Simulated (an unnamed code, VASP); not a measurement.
# Cross-check of BP between VASP and the unnamed code, part 2 of 2

Wanted: the spread between two codes on one cell, functional and k mesh. The cell is taken from a series of runs on this material, whose earlier steps may have relaxed, scaled, displaced or heated it; both programs get it as it stands.

VASP 6.6.1 and the unnamed code.

So far. Step 3 (VASP: single point, r2SCAN): The run ends at a pressure of -0.61 GPa.

**5. VASP: dielectric response, PBE**

Level of this step: PBE; plane waves and PAW (P, B) (VASP).

The response to a field tests empty states and converges slowly with the mesh.

Contents of INCAR:

```
SYSTEM = BP
PREC = Accurate
ENCUT = 420
EDIFF = 1E-08
NELM = 120
ISMEAR = 0
SIGMA = 0.01
LREAL = .FALSE.
ALGO = Normal
GGA = PE
NBANDS = 10
LORBIT = 11
LWAVE = .FALSE.
LCHARG = .FALSE.
ISIF = 2
LEPSILON = .TRUE.
LASPH = .TRUE.
GGA_COMPAT = .FALSE.
EFERMI = MIDGAP
KPAR = 2
```

Contents of POSCAR:

```
BP
1.0
    0.0000000000      2.2690000000      2.2690000000
    2.2690000000      0.0000000000      2.2690000000
    2.2690000000      2.2690000000      0.0000000000
P B
1 1
Direct
    0.7500000000      0.7500000000      0.7500000000
    0.0000000000      0.0000000000      0.0000000000
```

Contents of KPOINTS:

```
Automatic mesh
0
Gamma
8 8 8
0 0 0
```

PAW data sets: P and B (PBE family, release 64).

Launch:

```sh
$ mpirun -np 2 vasp_std
```

Numbers of over 12 decimals in the logs are rounded to 6 here.

Output:

```text
[banner, memory and clock lines left out]
running    2 mpi-ranks, on    1 nodes
[...]
LDA part: xc-table for (Slater+PW92), standard interpolation
 POSCAR, INCAR and KPOINTS ok, starting setup
[...]
entering main loop
       N       E                     dE             d eps       ncg     rms          rms(c)
DAV:   1     0.655895539645E+01    0.65590E+01   -0.35875E+03   588   0.609E+02
DAV:   2    -0.132091013897E+02   -0.19768E+02   -0.19168E+02   818   0.101E+02
DAV:   3    -0.136345186286E+02   -0.42542E+00   -0.42479E+00   706   0.140E+01
DAV:   4    -0.136362873228E+02   -0.17687E-02   -0.17685E-02   712   0.106E+00
[...]
DAV:  14    -0.129281353950E+02   -0.71458E-07   -0.34069E-08   644   0.110E-03    0.428E-04
DAV:  15    -0.129281353729E+02    0.22148E-07   -0.18853E-09   332   0.313E-04    0.604E-04
DAV:  16    -0.129281353758E+02   -0.28840E-08   -0.54541E-10   318   0.124E-04
   1 F= -.12928135E+02 E0= -.12928135E+02  d E =0.000000E+00
 Linear response reoptimize wavefunctions to high precision
[...]
RMM:  10    -0.587085996773E+00   -0.13276E-06    0.40512E-08  2742   0.716E-05    0.265E-05
RMM:  11    -0.587086181185E+00   -0.18441E-06    0.40036E-07  2440   0.809E-05    0.307E-06
 change of polarisation eV/A/(eV/A) component  2 :     0.320     1.098     0.170
 dielectric tensor                  component  2 :     2.475     9.505     1.320
 Linear response to external field, progress :
  Direction:   3
       N       E                     dE             d eps       ncg     rms          rms(c)
RMM:   1    -0.550085930469E+00   -0.55009E+00   -0.25005E+00  4261   0.296E+00
RMM:   2    -0.571476399789E+00   -0.21390E-01   -0.56425E-03  3073   0.439E-01    0.124E+00
RMM:   3    -0.560247508842E+00    0.11229E-01   -0.65976E-03  3142   0.474E-01    0.711E-01
RMM:   4    -0.579952657316E+00   -0.19705E-01   -0.67569E-03  3116   0.501E-01    0.130E-01
[...]
RMM:   9    -0.587085856618E+00   -0.37512E-05    0.22456E-08  3301   0.521E-04    0.101E-04
RMM:  10    -0.587085988247E+00   -0.13163E-06    0.31463E-08  2747   0.708E-05    0.264E-05
RMM:  11    -0.587086173255E+00   -0.18501E-06    0.39102E-07  2441   0.802E-05    0.323E-06
 change of polarisation eV/A/(eV/A) component  3 :     0.249     0.278     1.098
 dielectric tensor                  component  3 :     1.927     2.152     9.505
 Born effective charges drift removed
```

Parts of OUTCAR (step 5):

```text
  Total        0.1394659      0.1394659      0.1394659      0.0000000      0.0000000      0.0000000
  in kB        9.5641195      9.5641195      9.5641195      0.0000000      0.0000000      0.0000000
  external PRESSURE =       9.5641195 kB  Pullay stress =       0.0000000 kB

 POSITION                                       TOTAL-FORCE (eV/Angst)
 -----------------------------------------------------------------------------------
      3.40350      3.40350      3.40350        -0.000000     -0.000000     -0.000000
      0.00000      0.00000      0.00000         0.000000      0.000000      0.000000
 -----------------------------------------------------------------------------------
    total drift:                               -0.000000     -0.000000     -0.000000

 MACROSCOPIC STATIC DIELECTRIC TENSOR (including local field effects in DFT)
 ------------------------------------------------------
           9.505135     0.000000     0.000000
          -0.000000     9.505135     0.000000
          -0.000000    -0.000000     9.505135
 ------------------------------------------------------

[... 1 part as in an earlier step ...]

[... 1 further part left out ...]
```

**6. The unnamed code: dielectric response, PBE**

The same cell, functional and mesh now go to the unnamed code, which takes its cutoff from its data sets.

The cell is taken from a series of runs on this material, whose earlier steps may have relaxed, scaled, displaced or heated it; both programs get it as it stands.

Contents of input.yaml:

```yaml
crystal:
  lattice:
    - [0.0, 2.269, 2.269]
    - [2.269, 0.0, 2.269]
    - [2.269, 2.269, 0.0]
  atoms:
    - { symbol: P, position: [0.75, 0.75, 0.75] }
    - { symbol: B, position: [0.0, 0.0, 0.0] }
kpoints:
  mp_grid: { grid: [8, 8, 8] }
scf:
  occupations: { method: fixed }
hamiltonian:
  xc: pbe
  pseudopotentials: { kind: paw }
dielectric:
  raman: true
```

Launch:

```sh
$ dft run input.yaml --threads 2 --pin off --max-ram 5120MiB --backend cpu --events-out ev --progress --plain --runs-dir out
```

Output:

```text
[...]
Crystal: 2 atoms, lattice volume = 23.363 Å³
Basis set: ecut = 420 eV, 459 PW (Γ), exchange–correlation on 48×48×48 points (8 copies of the dense FFT grid, shifted against one another)
Bands: 8, of which v1, the nominal top of the filled ones, is band 4 counted from 1 (3 counted from 0)
Symmetry: 24 space group operations
k-points: 95 of 512 (irreducible under 4 space group operations, time reversal used)
[...]
Z* charge neutrality: 1.257e-4 e pre-enforcement
  solved inside a basis spanned on kpoints, on 10×10×10 k-points transformed towards the longest dipole: ε∞ is read to err by 2.9e-2, Z* by 5.5e-3 e (field_mesh: kpoints solves on kpoints); Z* is corrected for what the basis lacks
  Raman tensors (in the event stream and the table raman_tensors.tsv): an entry may err by 1.4e-3 Å², one of the second-order susceptibility by 6.7e-3 pm/V (basis, points and sum rule); their sum over the sites missed zero by 1.988e-6 Å² ahead of its enforcement
[key lines of the parts left out:]
SCF converged after 8 iterations
Free energy (F): -912.444578 eV
Fermi energy:    9.265197 eV
```

Elapsed: 35 s, on 2 threads of Arm Neoverse V1, shared host.

**7. Differences**

What differs besides the data sets and the points named for the pairs above, as far as they apply: VASP's response is taken on the typed mesh, the unnamed code refines its own for the field response alone. Total energies have different zeros and are not compared.

Both answers:

| quantity | unnamed code | VASP | difference |
| --- | --- | --- | --- |
| ε∞ xx | 9.15 | 9.51 | -3.69 % |
| ε∞ yy | 9.15 | 9.51 | -3.69 % |
| ε∞ zz | 9.15 | 9.51 | -3.69 % |

**8. Summary of results**

```json
{
 "difference in gap on the k mesh (single point, r2SCAN)": "-0.030 eV",
 "difference in ε∞ xx (dielectric response, PBE)": "-3.7 %"
}
```

The difference in ε∞ xx is -3.7 % (dielectric response, PBE), within the 5 % picked in this series as the mark of a large difference. How closely two codes agree says nothing of how well the functional describes the real material.

[Lines on the potential files, build, host, timing and source positions are cut from VASP's logs without a mark.]

[Logs are printed without paths, hosts, clocks, repeated set-up lines and the standing remarks that a program may print on its own settings, such as how far it seeks lower states.]

[Hosts, paths, dates, database ids (printed as entryN), source tags and the programs' standing remarks are cut or masked in the printed files.]

[VASP runs that did not converge can be left out without a line of their own.]
